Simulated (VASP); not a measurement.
# Cd3Ni (Pm-3m) in VASP: a series of runs

The runs below take Cd3Ni through single point, with r2SCAN.

Everything below comes from runs of VASP 6.6.1. Logs are shortened: lines on timing, memory, paths and dates and some standing lists are left out, and cuts for length are marked.

## 1. The cell of the first run

The structure is cubic, space group Pm-3m (No. 221). The conventional cell has a = 4.180 Å, b = 4.180 Å, c = 4.180 Å, α = 90.00°, β = 90.00°, γ = 90.00°. Within 3.9 Å of Cd (site symmetry 4/mmm) lie 8 Cd at 2.96 Å and 4 Ni at 2.96 Å. Within 3.9 Å of Ni (site symmetry m-3m) lie 12 Cd at 2.96 Å.

## 2. Single point, r2SCAN, collinear spin, ferromagnetic start

Contents of POSCAR:

```
Cd3Ni
1.0
    4.1801070000      0.0000000000      0.0000000000
    0.0000000000      4.1801070000      0.0000000000
    0.0000000000      0.0000000000      4.1801070000
Cd Ni
3 1
Direct
    0.0000000000      0.5000000000      0.5000000000
    0.5000000000      0.0000000000      0.5000000000
    0.5000000000      0.5000000000      0.0000000000
    0.0000000000      0.0000000000      0.0000000000
```

Contents of INCAR.step1:

```
SYSTEM = Cd3Ni
PREC = Accurate
ENCUT = 520
ISMEAR = -1
SIGMA = 0.05
LREAL = .FALSE.
LASPH = .TRUE.
NELM = 150
ISPIN = 2
MAGMOM = 0 0 0 1.5
LMAXMIX = 4
NBANDS = 35
GGA = PE
ALGO = Normal
EDIFF = 1E-4
LWAVE = .TRUE.
LCHARG = .FALSE.
```

Contents of INCAR.step2:

```
SYSTEM = Cd3Ni
PREC = Accurate
ENCUT = 520
EDIFF = 1E-6
ISMEAR = -1
SIGMA = 0.05
LREAL = .FALSE.
LASPH = .TRUE.
NELM = 150
ALGO = Normal
ISIF = 2
LWAVE = .FALSE.
LCHARG = .FALSE.
ISPIN = 2
MAGMOM = 0 0 0 1.5
LORBIT = 11
LMAXMIX = 4
METAGGA = R2SCAN
LMIXTAU = .TRUE.
NBANDS = 35
ISTART = 1
```

Contents of KPOINTS:

```
regular mesh
0
G
  5 5 5
  0 0 0
```

Potentials or basis: VASP PAW PBE potentials, release 64 (Cd, Ni).

Run with:

```
$ cat potpaw_PBE.64/Cd/POTCAR potpaw_PBE.64/Ni/POTCAR > POTCAR
$ cp INCAR.step1 INCAR
$ mpirun -np 1 vasp_std > vasp.out
$ cp INCAR.step2 INCAR
$ mpirun -np 1 vasp_std > vasp.out
```

OUTCAR:

```text
SYSTEM = Cd3Ni
   PREC = Accurate
   ENCUT = 520
   EDIFF = 1E-6
   ISMEAR = -1
   LREAL = .FALSE.
   LASPH = .TRUE.
   NELM = 150
   ISIF = 2
   ISPIN = 2
   LORBIT = 11
   METAGGA = R2SCAN
   ISTART = 1

 ion  position               nearest neighbor table
   1  0.000  0.500  0.500-   2 2.96   3 2.96   4 2.96   3 2.96   4 2.96   2 2.96   4 2.96   4 2.96
                             2 2.96   3 2.96   3 2.96   2 2.96
   2  0.500  0.000  0.500-   1 2.96   3 2.96   4 2.96   3 2.96   4 2.96   1 2.96   3 2.96   3 2.96
                             1 2.96   4 2.96   4 2.96   1 2.96
   3  0.500  0.500  0.000-   1 2.96   2 2.96   4 2.96   1 2.96   2 2.96   2 2.96   4 2.96   2 2.96
                             1 2.96   4 2.96   1 2.96   4 2.96
   4  0.000  0.000  0.000-   1 2.96   2 2.96   3 2.96   1 2.96   2 2.96   1 2.96   3 2.96   1 2.96
                             2 2.96   3 2.96   2 2.96   3 2.96

  LATTYP: Found a simple cubic cell.
 ALAT       =     4.1801070000

  Lattice vectors:

 A1 = (   4.1801070000,   0.0000000000,   0.0000000000)
 A2 = (   0.0000000000,   4.1801070000,   0.0000000000)
 A3 = (   0.0000000000,   0.0000000000,   4.1801070000)

Analysis of symmetry for initial positions (statically):
=====================================================================
 Subroutine PRICEL returns:
 Original cell was already a primitive cell.

 Routine SETGRP: Setting up the symmetry group for a
 simple cubic supercell.

 Subroutine GETGRP returns: Found 48 space group operations
 (whereof 48 operations were pure point group operations)
 out of a pool of 48 trial point group operations.

The static configuration has the point symmetry O_h .

Analysis of symmetry for dynamics (positions and initial velocities):
=====================================================================
 Subroutine PRICEL returns:
 Original cell was already a primitive cell.

 Routine SETGRP: Setting up the symmetry group for a
 simple cubic supercell.

 Subroutine GETGRP returns: Found 48 space group operations
 (whereof 48 operations were pure point group operations)
 out of a pool of 48 trial point group operations.

The dynamic configuration has the point symmetry O_h .

Analysis of structural, dynamic, and magnetic symmetry:
=====================================================================
 Subroutine PRICEL returns:
 Original cell was already a primitive cell.

 Routine SETGRP: Setting up the symmetry group for a
 simple cubic supercell.

 Subroutine GETGRP returns: Found 48 space group operations
 (whereof 48 operations were pure point group operations)
 out of a pool of 48 trial point group operations.

The overall configuration has the point symmetry O_h .

 Subroutine INISYM returns: Found 48 space group operations
 (whereof 48 operations are pure point group operations),
 and found     1 'primitive' translations

----------------------------------------------------------------------------------------

                                     Primitive cell

  volume of cell :      73.0402

  direct lattice vectors                    reciprocal lattice vectors
     4.180107000  0.000000000  0.000000000     0.239228326  0.000000000  0.000000000
     0.000000000  4.180107000  0.000000000     0.000000000  0.239228326  0.000000000
     0.000000000  0.000000000  4.180107000     0.000000000  0.000000000  0.239228326

  length of vectors
     4.180107000  4.180107000  4.180107000     0.239228326  0.239228326  0.239228326

  position of ions in fractional coordinates (direct lattice)
     0.000000000  0.500000000  0.500000000
     0.500000000  0.000000000  0.500000000
     0.500000000  0.500000000  0.000000000
     0.000000000  0.000000000  0.000000000

  ion indices of the primitive-cell ions
   primitive index   ion index
                 1           1
                 2           2
                 3           3
                 4           4

----------------------------------------------------------------------------------------

 KPOINTS: regular mesh

Automatic generation of k-mesh.
 Grid dimensions read from file:
 generate k-points for:    5    5    5

 Generating k-lattice:

  Cartesian coordinates                     Fractional coordinates (reciprocal lattice)
     0.047845665  0.000000000  0.000000000     0.200000000  0.000000000  0.000000000
     0.000000000  0.047845665  0.000000000     0.000000000  0.200000000  0.000000000
     0.000000000  0.000000000  0.047845665     0.000000000  0.000000000  0.200000000

  Length of vectors
     0.047845665  0.047845665  0.047845665

  Shift w.r.t. Gamma in fractional coordinates (k-lattice)
     0.000000000  0.000000000  0.000000000

 Subroutine IBZKPT returns following result:
 ===========================================

 Found     10 irreducible k-points:

 Following reciprocal coordinates:
            Coordinates               Weight
  0.000000  0.000000  0.000000      1.000000
  0.200000  0.000000  0.000000      6.000000
  0.400000  0.000000  0.000000      6.000000
  0.200000  0.200000  0.000000     12.000000
  0.400000  0.200000  0.000000     24.000000
  0.400000  0.400000  0.000000     12.000000
  0.200000  0.200000  0.200000      8.000000
  0.400000  0.200000  0.200000     24.000000
  0.400000  0.400000  0.200000     24.000000
  0.400000  0.400000  0.400000      8.000000
   k-points           NKPTS =     10   k-points in BZ     NKDIM =     10   number of bands    NBANDS=     35
   number of dos      NEDOS =    301   number of ions     NIONS =      4
   total plane-waves  NPLWV =  32768
   dimension x,y,z NGX =    32 NGY =   32 NGZ =   32
   dimension x,y,z NGXF=    64 NGYF=   64 NGZF=   64
   ions per type =               3   1
   NGX,Y,Z   is equivalent  to a cutoff of  12.73, 12.73, 12.73 a.u.
   NGXF,Y,Z  is equivalent  to a cutoff of  25.45, 25.45, 25.45 a.u.
 SYSTEM =  Cd3Ni
   PREC   = accura    normal or accurate (medium, high low for compatibility)
   ISTART =      1    job   : 0-new  1-cont  2-samecut
   ICHARG =      0    charge: 1-file 2-atom 10-const
   ISPIN  =      2    spin polarized calculation?
   LNONCOLLINEAR =      F non collinear calculations
   LSORBIT =      F    spin-orbit coupling
   LASPH  =      T    aspherical Exc in radial PAW
   ENCUT  =  520.0 eV  38.22 Ry    6.18 a.u.   7.77  7.77  7.77*2*pi/ulx,y,z
   NELM   =    150;   NELMIN=  2; NELMDL=  0     # of ELM steps
   EDIFF  = 0.1E-05   stopping-criterion for ELM
   LREAL  =      F    real-space projection
   EDIFFG = 0.1E-04   stopping-criterion for IOM
   NSW    =      0    number of steps for IOM
   IBRION =     -1    ionic relax: 0-MD 1-quasi-New 2-CG
   NFREE  =      0    steps in history (QN), initial steepest desc. (CG)
   ISIF   =      2    stress and relaxation
   ISYM   =      2    0-nonsym 1-usesym 2-fastsym
   POTIM  = 0.5000    time-step for ionic-motion
   TEBEG  =    0.0;   TEEND  =   0.0 temperature during run
   PSTRESS=    0.0 pullay stress
   NELECT =      46.0000    total number of electrons
   NUPDOWN=      -1.0000    fix difference up-down
   EMIN   =  10.00;   EMAX   =-10.00  energy-range for DOS
   EFERMI =   0.00;   METHOD = LEGACY
   ISMEAR =    -1;   SIGMA  =   0.05  broadening in eV -4-tet -1-fermi 0-gaus
   EFERMI_NEDOS =   21; number of points for ismear=-14 and -15
   IALGO  =     38    algorithm
   IMIX   =      4    mixing-type and parameters
     AMIX     =   0.40;   BMIX     =  1.00
     AMIX_MAG =   1.60;   BMIX_MAG =  1.00
  volume/ion in A,a.u.               =      18.26       123.22
  Fermi-wavevector in a.u.,A,eV,Ry     =   1.403266  2.651788 26.791992  1.969156
  Thomas-Fermi vector in A             =   2.525945
   LORBIT       =     11    0 simple, 1 ext, 2 COOP (PROOUT), +10 PAW based schemes
   METAGGA = R2SCAN    functional components
   LHFCALC =     F    Hartree Fock is set to
   AEXX    =    0.0000 exact exchange contribution
   IVDW    =     0    specifies the selected vdW correction
   LEPSILON=     F    determine dielectric tensor
   LRPA    =     F    only Hartree local field effects (RPA)
 spin polarized calculation
  energy-cutoff  :      520.00
  volume of cell :       73.04
 maximum number of plane-waves:      1975
 NGX is ok and might be reduce to    32
   NGX = 15   NGY = 15   NGZ = 15

 number of electron      46.0000041 magnetization       0.0000007

 number of electron      46.0000041 magnetization      -0.0000010

 Free energy of the ion-electron system (eV)
  ---------------------------------------------------
  ext. energy  EPLUGINS =         0.00000000
  ---------------------------------------------------
  free energy    TOTEN  =       -71.84009034 eV

  energy without entropy =      -71.82690077  energy(sigma->0) =      -71.83349556

 E-fermi :   3.9592     XC(G=0): -12.4570

 val. band max:        3.6749090907   @ k =   0.4000   0.4000   0.0000
 cond. band min:       4.0055583655   @ k =   0.4000   0.2000   0.0000
 fundamental gap:      0.3306492748
 Fermi energy:         3.9591917695

 spin component 1

 k-point     1 :       0.0000    0.0000    0.0000
  band No.  band energies     occupation
      1      -6.8053      1.00000
      2      -6.4582      1.00000
      3      -6.4582      1.00000
      4      -6.4582      1.00000
      5      -6.0377      1.00000
      6      -6.0377      1.00000
[... 27 lines left out ...]
     34      17.3422      0.00000
     35      17.3422      0.00000

 k-point     2 :       0.2000    0.0000    0.0000
  band No.  band energies     occupation
      1      -6.6523      1.00000
      2      -6.4177      1.00000
      3      -6.3263      1.00000
      4      -6.3263      1.00000
      5      -6.0022      1.00000
      6      -5.9049      1.00000
[... 27 lines left out ...]
     34      17.4740      0.00000
     35      18.2785      0.00000
[... 264 lines left out ...]
     34      16.5113      0.00000
     35      17.3401      0.00000

 k-point    10 :       0.4000    0.4000    0.4000
  band No.  band energies     occupation
      1      -6.3431      1.00000
      2      -6.2329      1.00000
      3      -6.2161      1.00000
      4      -6.2161      1.00000
      5      -5.7852      1.00000
      6      -5.7852      1.00000
[... 27 lines left out ...]
     34      18.7146      0.00000
     35      18.9709      0.00000
 Fermi energy:         3.9591917695

 spin component 2

 k-point     1 :       0.0000    0.0000    0.0000
  band No.  band energies     occupation
      1      -6.8053      1.00000
      2      -6.4582      1.00000
      3      -6.4582      1.00000
      4      -6.4582      1.00000
      5      -6.0377      1.00000
      6      -6.0377      1.00000
[... 27 lines left out ...]
     34      17.3422      0.00000
     35      17.3422      0.00000

 k-point     2 :       0.2000    0.0000    0.0000
  band No.  band energies     occupation
      1      -6.6523      1.00000
      2      -6.4177      1.00000
      3      -6.3263      1.00000
      4      -6.3263      1.00000
      5      -6.0022      1.00000
      6      -5.9049      1.00000
[... 27 lines left out ...]
     34      17.4740      0.00000
     35      18.2785      0.00000
[... 264 lines left out ...]
     34      16.5113      0.00000
     35      17.3401      0.00000

 k-point    10 :       0.4000    0.4000    0.4000
  band No.  band energies     occupation
      1      -6.3431      1.00000
      2      -6.2329      1.00000
      3      -6.2161      1.00000
      4      -6.2161      1.00000
      5      -5.7852      1.00000
      6      -5.7852      1.00000
[... 27 lines left out ...]
     34      18.7146      0.00000
     35      18.9709      0.00000

------------------------ aborting loop because EDIFF is reached ----------------------------------------

  FORCE on cell =-STRESS in cart. coord.  units (eV):
  Direction    XX          YY          ZZ          XY          YZ          ZX
  --------------------------------------------------------------------------------------
  -------------------------------------------------------------------------------------
  Total       -1.2127413     -1.2127413     -1.2127413     -0.0000000     -0.0000000      0.0000000
  in kB      -26.6021378    -26.6021378    -26.6021378     -0.0000000     -0.0000000      0.0000000
  external PRESSURE =     -26.6021378 kB  Pullay stress =       0.0000000 kB

 VOLUME and BASIS-vectors are now :
 -----------------------------------------------------------------------------
  energy-cutoff  :      520.00
  volume of cell :       73.04
      direct lattice vectors                 reciprocal lattice vectors
     4.180107000  0.000000000  0.000000000     0.239228326  0.000000000  0.000000000
     0.000000000  4.180107000  0.000000000     0.000000000  0.239228326  0.000000000
     0.000000000  0.000000000  4.180107000     0.000000000  0.000000000  0.239228326

 POSITION                                       TOTAL-FORCE (eV/Angst)
 -----------------------------------------------------------------------------------
      0.00000      2.09005      2.09005         0.000000      0.000000      0.000000
      2.09005      0.00000      2.09005         0.000000      0.000000      0.000000
      2.09005      2.09005      0.00000         0.000000      0.000000      0.000000
      0.00000      0.00000      0.00000         0.000000      0.000000      0.000000
 -----------------------------------------------------------------------------------
    total drift:                                0.000000     -0.000000     -0.000000

  FREE ENERGIE OF THE ION-ELECTRON SYSTEM (eV)
  ---------------------------------------------------
  free  energy   TOTEN  =       -71.8400903398 eV

  energy  without entropy=      -71.8269007705  energy(sigma->0) =      -71.83349556

 total charge

# of ion       s       p       d       tot
------------------------------------------
    1        0.505   0.364   9.490  10.359
    2        0.505   0.364   9.490  10.359
    3        0.505   0.364   9.490  10.359
    4        0.347   0.255   8.457   9.059
--------------------------------------------------
tot          1.862   1.347  36.928  40.137

 magnetization (x)

# of ion       s       p       d       tot
------------------------------------------
    1        0.000   0.000  -0.000   0.000
    2        0.000   0.000  -0.000   0.000
    3        0.000   0.000  -0.000   0.000
    4        0.000  -0.000  -0.000  -0.000
--------------------------------------------------
tot          0.000   0.000  -0.000  -0.000
```

Run time: 57 s. Hardware: 1 thread of Intel Xeon 6975P-C (Granite Rapids), shared host; peak memory 0.23 GiB.

What came out:

| Item | Value |
| --- | --- |
| Free energy | -71.8401 eV |
| Pressure | -2.7 GPa |
| Band gap on the k mesh | zero (filled and empty bands overlap) |
| Net moment | 0.00 μB per cell |
| Valence electrons inside the program's atomic spheres | Cd 10.36; Ni 9.06 |

Caveat: the PAW data sets were made with another functional, which shifts forces and pressure a little.

## 3. Single point, r2SCAN, collinear spin, ferromagnetic start

POSCAR is that of step 2.

Contents of INCAR.step1:

```
PREC     = Accurate       # precision mode
ENCUT    = 520            # plane-wave cutoff, eV
ISMEAR   = -1             # smearing method
SIGMA    = 0.05           # smearing width, eV
LREAL    = F              # projectors in reciprocal space
LASPH    = T              # aspherical terms in the spheres
NELM     = 150            # most SCF steps
ISPIN    = 2              # spin polarisation
MAGMOM   = 0 0 0 1.5      # initial moments
LMAXMIX  = 4              # l up to which the mixer works
NBANDS   = 35             # bands
GGA      = PE             # functional
ALGO     = Normal         # electronic algorithm
EDIFF    = 1E-4           # SCF threshold, eV
LWAVE    = T              # write WAVECAR
LCHARG   = F              # write CHGCAR
```

Contents of INCAR.step2:

```
PREC     = Accurate       # precision mode
ENCUT    = 520            # plane-wave cutoff, eV
EDIFF    = 1E-6           # SCF threshold, eV
ISMEAR   = -1             # smearing method
SIGMA    = 0.05           # smearing width, eV
LREAL    = F              # projectors in reciprocal space
LASPH    = T              # aspherical terms in the spheres
NELM     = 150            # most SCF steps
ALGO     = Normal         # electronic algorithm
ISIF     = 2              # what is computed and relaxed
LWAVE    = F              # write WAVECAR
LCHARG   = T              # write CHGCAR
ISPIN    = 2              # spin polarisation
MAGMOM   = 0 0 0 1.5      # initial moments
LORBIT   = 11             # projections on sites
LMAXMIX  = 4              # l up to which the mixer works
METAGGA  = R2SCAN         # meta-GGA
LMIXTAU  = T            
LELF     = T              # ELF
LVHAR    = T            
NBANDS   = 35             # bands
ISTART   = 1
```

Contents of KPOINTS:

```
Automatic mesh
0
Gamma
  5 5 5
```

Potentials or basis: VASP PAW PBE potentials, release 64 (Cd, Ni).

Run with:

```
$ cat potpaw_PBE.64/Cd/POTCAR potpaw_PBE.64/Ni/POTCAR > POTCAR
$ cp INCAR.step1 INCAR
$ mpirun -np 1 vasp_std > vasp.out
$ cp INCAR.step2 INCAR
$ mpirun -np 1 vasp_std > vasp.out
```

It took 60 s on 1 thread of Intel Xeon 6975P-C (Granite Rapids), shared host; peak memory 0.23 GiB.

It converged, with:

- Free energy: -71.8401 eV
- Pressure: -2.7 GPa
- Band gap on the k mesh: zero (filled and empty bands overlap)
- Net moment: 0.00 μB per cell
- Valence electrons inside the program's atomic spheres: Cd 10.36; Ni 9.06

Levels at points of the mesh, in eV from the Fermi level:
Spin up:
| k point | band 20 | band 21 | band 22 | band 23 | band 24 | band 25 | band 26 | band 27 |
| --- | --- | --- | --- | --- | --- | --- | --- | --- |
| (0.00, 0.00, 0.00) | -1.03 | -1.03 | -0.36 | -0.36 | -0.36 | 3.36 | 3.36 | 3.68 |
Spin down:
```csv
k point,band 19,band 20,band 21,band 22,band 23,band 24,band 25,band 26,band 27,band 28
"(0.00, 0.00, 0.00)",-1.03,-1.03,-1.03,-0.36,-0.36,-0.36,3.36,3.36,3.68,8.79
```

Caveat: the PAW data sets were made with another functional, which shifts forces and pressure a little.
